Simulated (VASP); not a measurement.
# Dynamics of Ba2H3NO6 at finite temperature

What do the atoms of Ba2H3NO6 do when heated? The start is a cell from a database of measured crystal structures.

Calculated with VASP 6.6.1; PBE with D3(BJ); plane waves and PAW (Ba_sv, O, N, H).

Report form: the programs' logs are mostly left out.

## 1. The structure

It takes space group P-62m (No. 189, hexagonal). The conventional cell has a = 6.907 Å, b = 6.907 Å, c = 3.803 Å, α = 90.00°, β = 90.00°, γ = 120.00°. Nearest to Ba lie 9 O at 2.78 to 2.98 Å and 6 H at 2.99 Å. Nearest to O lie 1 H at 0.81 Å and 4 Ba at 2.78 Å. Nearest to O lie 1 N at 1.24 Å and 4 H at 2.75 Å and 2 Ba at 2.98 Å. Nearest to N lie 3 O at 1.24 Å. H has 5 O at 0.81 to 2.75 Å and 2 N at 2.97 Å and 4 Ba at 2.99 Å nearest. Farther neighbours and most contacts between anions are not listed.

## 2. Relax the host

The later steps need the crystal at this functional's own lattice; a raised cutoff keeps the stress reliable while the cell changes.

INCAR

```
SYSTEM = Ba2H3NO6
PREC = Normal
ENCUT = 520
EDIFF = 1E-05
NELM = 120
ISMEAR = 0
SIGMA = 0.1
LREAL = Auto
ALGO = Fast
GGA = PE
IVDW = 12
NBANDS = 44
LORBIT = 11
LWAVE = .FALSE.
LCHARG = .FALSE.
KPAR = 4
LASPH = .TRUE.
IBRION = 2
NSW = 40
ISIF = 3
EDIFFG = -0.03
POTIM = 0.4
```

POSCAR

```
Ba2H3NO6
1.0
    6.9069000000      0.0000000000      0.0000000000
   -3.4534500000      5.9815508614      0.0000000000
    0.0000000000      0.0000000000      3.8028000000
Ba O N H
2 6 1 3
Direct
    0.6666666667      0.3333333333      0.0000000000
    0.3333333333      0.6666666667      0.0000000000
    0.0000000000      0.4486000000      0.5000000000
    0.5514000000      0.5514000000      0.5000000000
    0.4486000000      0.0000000000      0.5000000000
    0.8204000000      0.0000000000      0.0000000000
    0.0000000000      0.8204000000      0.0000000000
    0.1796000000      0.1796000000      0.0000000000
    0.0000000000      0.0000000000      0.0000000000
    0.0000000000      0.3310000000      0.5000000000
    0.6690000000      0.6690000000      0.5000000000
    0.3310000000      0.0000000000      0.5000000000
```

KPOINTS

```
Automatic mesh
0
Gamma
3 3 4
0 0 0
```

Potentials, in the order of the species: Ba_sv, O, N and H (PBE family, release 64).

Started as:

```bash
$ mpirun -np 4 vasp_std
```

Run time: 2.3 min. Hardware: 4 MPI ranks of Intel Xeon 6975P-C (Granite Rapids), shared host; peak memory 0.97 GiB.

The gap is read on the k-mesh alone, so it is an upper bound where the band edges lie off the mesh. Harder data sets than Ba_sv exist (the GW ones), and pressures, volumes and forces can shift noticeably with them. The run keeps the 12 symmetry operations of its start, so it cannot find a distortion of lower symmetry.

The steps of the relaxation (22 of 35):

```csv
step,energy less that of the first step (eV),largest force (eV/Å),pressure (GPa),volume (Å³)
1,0.0000,14.9429,15.74,157.11
3,9.2832,4.5095,-13.92,176.44
4,5.9358,4.7123,-12.63,171.82
6,-2.7236,2.6994,-2.02,160.72
7,-2.9639,1.2586,3.09,158.91
9,-3.0110,0.5353,1.48,159.40
11,-3.0068,0.9251,-0.63,161.29
12,-3.0227,0.1524,0.54,160.24
14,-3.0317,0.2348,-0.28,162.74
16,-3.0332,0.1047,-0.15,162.99
17,-3.0341,0.1096,-0.16,162.97
19,-3.0384,0.3012,-0.50,162.78
20,-3.0387,0.2935,-0.54,162.76
22,-3.0414,0.2322,-0.41,162.58
24,-3.0479,0.0673,-0.19,161.83
25,-3.0458,0.2500,0.12,160.84
27,-3.0487,0.1212,-0.06,161.45
29,-3.0492,0.0668,0.03,161.33
30,-3.0492,0.0682,0.05,161.27
32,-3.0492,0.0706,0.07,161.24
33,-3.0492,0.0693,0.10,161.26
35,-3.0493,0.0120,0.01,161.29
```

```csv
"conventional cell, symmetrised",before,after,change
a (Å),6.907,6.986,+1.1 %
b (Å),6.907,6.986,+1.1 %
c (Å),3.803,3.816,+0.3 %
volume (Å³/atom),13.09,13.44,+2.7 %
```

The atoms that moved most (Å, as changes of fractional coordinates times the final cell):

```csv
atom,dx,dy,dz,length
H10,0.081,-0.141,0.000,0.163
H11,0.081,0.141,0.000,0.163
H12,-0.163,0.000,0.000,0.163
O7,0.007,-0.012,0.000,0.013
O8,0.007,0.012,0.000,0.013
O6,-0.013,0.000,0.000,0.013
O3,0.004,-0.008,0.000,0.009
O4,0.004,0.008,0.000,0.009
```

The relaxed structure:

```xyz
12
Lattice="6.9861 0.0000 0.0000 -3.4931 6.0502 0.0000 0.0000 0.0000 3.8159" Properties=species:S:1:pos:R:3 pbc="T T T"
Ba    3.4931    2.0167    0.0000
Ba    0.0000    4.0334    0.0000
O    -1.5626    2.7066    1.9079
O     1.9304    3.3436    1.9079
O     3.1253    0.0000    1.9079
O     5.7181    0.0000    0.0000
O    -2.8590    4.9520    0.0000
O     0.6340    1.0982    0.0000
N     0.0000    0.0000    0.0000
H    -1.0748    1.8616    1.9079
H     2.4183    4.1886    1.9079
H     2.1496    0.0000    1.9079
```

A gap read on the k-mesh alone can miss the band edges.

This step gave:

| Property | Result |
| --- | --- |
| electronic cycles | 221 |
| electrons | 64 |
| free energy (TOTEN) | -71.8602 eV |
| Fermi energy | 0.5796 eV |
| metallic | no |
| gap on the k-mesh | 2.713 eV |
| least direct gap on the k-mesh | 2.713 eV |

The run ended after 35 ionic steps, 3.049 eV below its first step, once forces and stress met EDIFFG = -0.03.

## 3. Molecular dynamics

System of this step: Ba2H3NO6. The structure is hexagonal, space group P-62m (No. 189). The conventional cell has a = 6.986 Å, b = 6.986 Å, c = 3.816 Å, α = 90.00°, β = 90.00°, γ = 120.00°. Nearest to Ba lie 9 O at 2.80 to 3.00 Å and 6 H at 3.08 Å. O has 1 H at 0.98 Å and 4 Ba at 2.80 Å nearest. Nearest to O lie 1 N at 1.27 Å and 4 H at 2.67 Å and 2 Ba at 3.00 Å. Nearest to N lie 3 O at 1.27 Å. Nearest to H lie 5 O at 0.98 to 2.67 Å and 2 N at 2.87 Å and 4 Ba at 3.08 Å. Farther neighbours and most contacts between anions are not listed.

Few k-points, a looser threshold and, at fixed cell, a modest cutoff make many steps affordable, at some cost in the accuracy of forces and more in that of pressure. The electronic smearing is set to the highest ionic temperature of the stage, and to no less than 300 K.

INCAR

```
SYSTEM = Ba2H3NO6
PREC = Normal
ENCUT = 340
EDIFF = 1E-04
NELM = 120
ISMEAR = -1
SIGMA = 0.0259
LREAL = Auto
ALGO = VeryFast
GGA = PE
IVDW = 12
NBANDS = 88
LWAVE = .FALSE.
LCHARG = .FALSE.
NCORE = 4
LASPH = .TRUE.
IBRION = 0
NSW = 350
POTIM = 0.5
TEBEG = 300
TEEND = 300
ISYM = 0
ISIF = 2
NELMIN = 4
MAXMIX = 40
NBLOCK = 1
RANDOM_SEED = 940076 0 0
NWRITE = 1
MDALGO = 2
SMASS = 1
```

POSCAR

```
Ba2H3NO6
1.0
    6.9861299790      0.0000000000      0.0000000000
   -3.4930649895      6.0501660359      0.0000000000
    0.0000000000      0.0000000000      7.6317529684
Ba O N H
4 12 2 6
Direct
    0.6666666667      0.3333333333      0.0000000000
    0.6666666667      0.3333333333      0.5000000000
    0.3333333333      0.6666666667      0.0000000000
    0.3333333333      0.6666666667      0.5000000000
    0.0000000000      0.4473519017      0.2500000000
    0.0000000000      0.4473519017      0.7500000000
    0.5526480983      0.5526480983      0.2500000000
    0.5526480983      0.5526480983      0.7500000000
    0.4473519017      0.0000000000      0.2500000000
    0.4473519017      0.0000000000      0.7500000000
    0.8184880612      0.0000000000      0.0000000000
    0.8184880612      0.0000000000      0.5000000000
    0.0000000000      0.8184880612      0.0000000000
    0.0000000000      0.8184880612      0.5000000000
    0.1815119388      0.1815119388      0.0000000000
    0.1815119388      0.1815119388      0.5000000000
    0.0000000000      0.0000000000      0.0000000000
    0.0000000000      0.0000000000      0.5000000000
    0.0000000000      0.3076924468      0.2500000000
    0.0000000000      0.3076924468      0.7500000000
    0.6923075532      0.6923075532      0.2500000000
    0.6923075532      0.6923075532      0.7500000000
    0.3076924468      0.0000000000      0.2500000000
    0.3076924468      0.0000000000      0.7500000000
```

KPOINTS

```
Automatic mesh
0
Gamma
1 1 1
0 0 0
```

Started as:

```bash
$ mpirun -np 4 vasp_gam
```

Run time: 6.9 min. Hardware: 4 MPI ranks; peak memory 0.66 GiB; 26 min of CPU time.

The trajectory, sampled:

```csv
time (fs),T (K),potential (meV/atom),conserved (meV/atom)
0.5,300,0.0,0.00
12.0,216,10.6,0.09
24.0,187,14.9,0.04
35.5,137,22.5,0.04
47.0,165,21.0,0.03
58.5,213,18.8,0.00
70.5,216,23.9,0.03
82.0,249,26.3,-0.07
93.5,194,39.2,-0.02
105.0,209,43.6,-0.13
117.0,244,47.5,-0.12
128.5,464,33.2,-0.16
140.0,540,38.4,-0.20
151.5,502,55.4,-0.23
163.5,370,78.8,-0.33
175.0,425,76.3,-0.26
```

Mean square displacement at the end: Ba 0.047 Å², O 0.16 Å², N 0.015 Å², H 0.15 Å².

Positions (Å) and forces (eV/Å) at 175.0 fs:

```xyz
24
Lattice="6.986 0.000 0.000 -3.493 6.050 0.000 0.000 0.000 7.632" Properties=species:S:1:pos:R:3:forces:R:3 pbc="T T T"
Ba    3.343    1.994    7.576   -0.212   -0.466    0.394
Ba    3.729    2.067    3.924   -1.287   -0.636   -0.674
Ba   -0.142    4.062    7.555    0.499    0.826    0.625
Ba    0.159    3.836    3.847   -0.525    1.486    0.353
O     5.004    2.933    1.683    0.092    0.778    0.188
O    -1.729    3.035    5.696    0.608   -0.668    0.623
O     1.640    3.310    1.995    2.210    1.429   -0.688
O     2.095    3.424    5.848    0.007    1.416   -0.391
O    -0.470    5.969    1.786    0.292    0.131    0.011
O     2.852    0.099    5.613   -0.621   -0.612   -0.073
O     5.847    0.172    6.961    0.963    0.201    0.596
O     2.300    5.947    3.682    0.949    0.038    0.194
O     3.788    5.173    0.695   -0.367   -0.328   -0.321
O    -2.683    4.986    4.034   -1.022    1.004   -0.219
O     0.786    1.169    0.045   -2.071   -0.990   -0.416
O     0.632    1.142    3.836    0.107   -0.016    0.055
N    -0.034    0.127    0.017    0.597    1.499    0.021
N    -3.396    6.050    3.863   -0.752   -1.017   -0.443
H     5.583    2.199    1.847    0.958   -1.396    0.048
H    -1.208    2.258    6.001   -0.198   -0.335   -0.221
H     2.276    4.122    2.024   -1.285   -1.518   -0.268
H     2.526    4.330    5.900   -0.600   -1.063   -0.117
H     2.057    0.036    1.694    0.124   -0.175    0.218
H    -1.568    5.888    5.313    1.533    0.416    0.469
```

This step gave:

```
electronic cycles                          : 1418
electrons                                  : 128
mean temperature over the second half      : 361.2 K
mean potential energy over the second half : -5.941 eV/atom
drift of conserved energy                  : -2.999 meV/atom/ps
```

The pair distribution g(r) has structure finer than the step of the table below, so its rows give means over 0.25 Å, whole bins alone (the curve runs from 0.0429 to 5.96 Å). Peaks (Å: height): O-O 2.186: 3.28, 3.471: 2.37, 5.186: 2.28; O-H 0.986: 24.2; O-Ba 2.871: 5.47; H-H 3.729: 2.39, 3.986: 2.84, 4.157: 2.59, 4.329: 2.41; H-Ba 3.129: 5.57, 4.757: 1.92.

Second half of the stage. The pair distribution g(r) by r; means over each step:

```csv
r (Å),O-O,O-H,O-Ba,H-H,H-Ba,Ba-Ba
0.50,0,0,0,0,0,0
0.75,0,0.178,0,0,0,0
1.00,0,8.68,0,0,0,0
1.25,0,0.0133,0,0,0,0
1.50,0,0,0,0,0,0
1.75,0,0.117,0,0,0,0
2.00,0.242,0.620,0,0,0,0
2.25,1.52,0.870,0.0207,0,0,0
2.50,0.0253,1.07,0.913,0,0.0358,0
2.75,0.386,0.997,4.01,0,1.48,0
3.00,1.12,1.08,3.16,0,4.82,0
3.25,1.92,1.06,0.989,0.356,3.75,0
3.50,2.21,0.887,0.173,1.46,0.685,0.0110
3.75,1.40,1.21,0,1.70,0.0116,2.92
4.00,0.596,1.23,0.417,2.19,0,4.01
4.25,0.267,1.35,0.886,2.16,0.00678,1.28
4.50,0.424,0.791,0.718,0.824,0.292,0
4.75,0.768,0.481,0.776,0.0637,1.49,0
5.00,1.28,0.611,1.14,0.694,1.55,0.00795
5.25,2.01,0.690,1.34,1.51,0.674,1.15
5.50,0.952,1.15,1.59,1.69,0.197,1.81
5.75,0.506,1.65,1.39,1.70,0.250,1.89
```

From every step, with the plain mean of all displacements taken off; figures from the saved frames alone differ a little. Mean square displacement against time:

```csv
time (fs),Ba (Å²),O (Å²),N (Å²),H (Å²)
5,3.3e-4,0.00137,5.7e-4,0.00780
10,0.00117,0.00477,0.00157,0.024
15,0.002,0.0098,0.0032,0.0327
20,0.00310,0.0158,0.00480,0.0355
25,0.0038,0.0222,0.0057,0.0326
30,0.0049,0.0286,0.00737,0.0486
35,0.00587,0.0353,0.00927,0.0638
40,0.0073,0.0409,0.0124,0.0792
45,0.0089,0.046,0.0161,0.0738
50,0.0108,0.0506,0.0192,0.0583
55,0.0130,0.0546,0.0224,0.0509
60,0.0151,0.0592,0.0258,0.0441
65,0.0175,0.0646,0.0295,0.0542
70,0.0191,0.0723,0.0343,0.0482
75,0.0209,0.0807,0.0391,0.0542
80,0.0220,0.0906,0.0468,0.0554
85,0.0235,0.100,0.0542,0.0736
90,0.0250,0.109,0.0602,0.0844
95,0.0266,0.118,0.0630,0.0822
100,0.0284,0.125,0.0632,0.0730
105,0.0301,0.131,0.0644,0.0678
110,0.0324,0.134,0.0634,0.0795
115,0.0334,0.136,0.0627,0.0886
120,0.0349,0.135,0.0574,0.0922
125,0.0347,0.134,0.0518,0.0864
130,0.0356,0.134,0.0455,0.0989
135,0.0366,0.135,0.0407,0.107
140,0.0395,0.137,0.0346,0.105
145,0.0446,0.140,0.0302,0.0833
150,0.0511,0.143,0.0260,0.0624
155,0.0595,0.147,0.0237,0.0685
160,0.0636,0.151,0.0238,0.0811
165,0.0676,0.153,0.0251,0.102
170,0.0655,0.154,0.023,0.105
```

## 4. Results

```
stage 1 (nose, 300 to 300 K) : mean temperature over the second half 361 K
```

What this shows: Over the second half of the last stage the temperature averages 361 K, against a target of 300 K at its end. The stage lasts 174 fs, and over its second half the mean square displacements average 0.042 Å² for Ba, 0.14 Å² for O, 0.044 Å² for N and 0.087 Å² for H. The run is short and the cell small, so averages carry sampling noise and a crystal can overheat past its melting point. The potential energy still drifts in the second half, so the structure has not settled and the averages are not those of equilibrium. Pair distances beyond half the cell's width count periodic images.

[Lines on the potential files, build, host, timing and source positions are cut from VASP's logs without a mark.]

[Logs are printed without paths, hosts, clocks, repeated set-up lines and the standing remarks that a program may print on its own settings, such as how far it seeks lower states.]

[Hosts, paths, dates, database ids (printed as entryN), source tags and the programs' standing remarks are cut or masked in the printed files.]

[Runs that stopped without an error message from VASP are left out.]
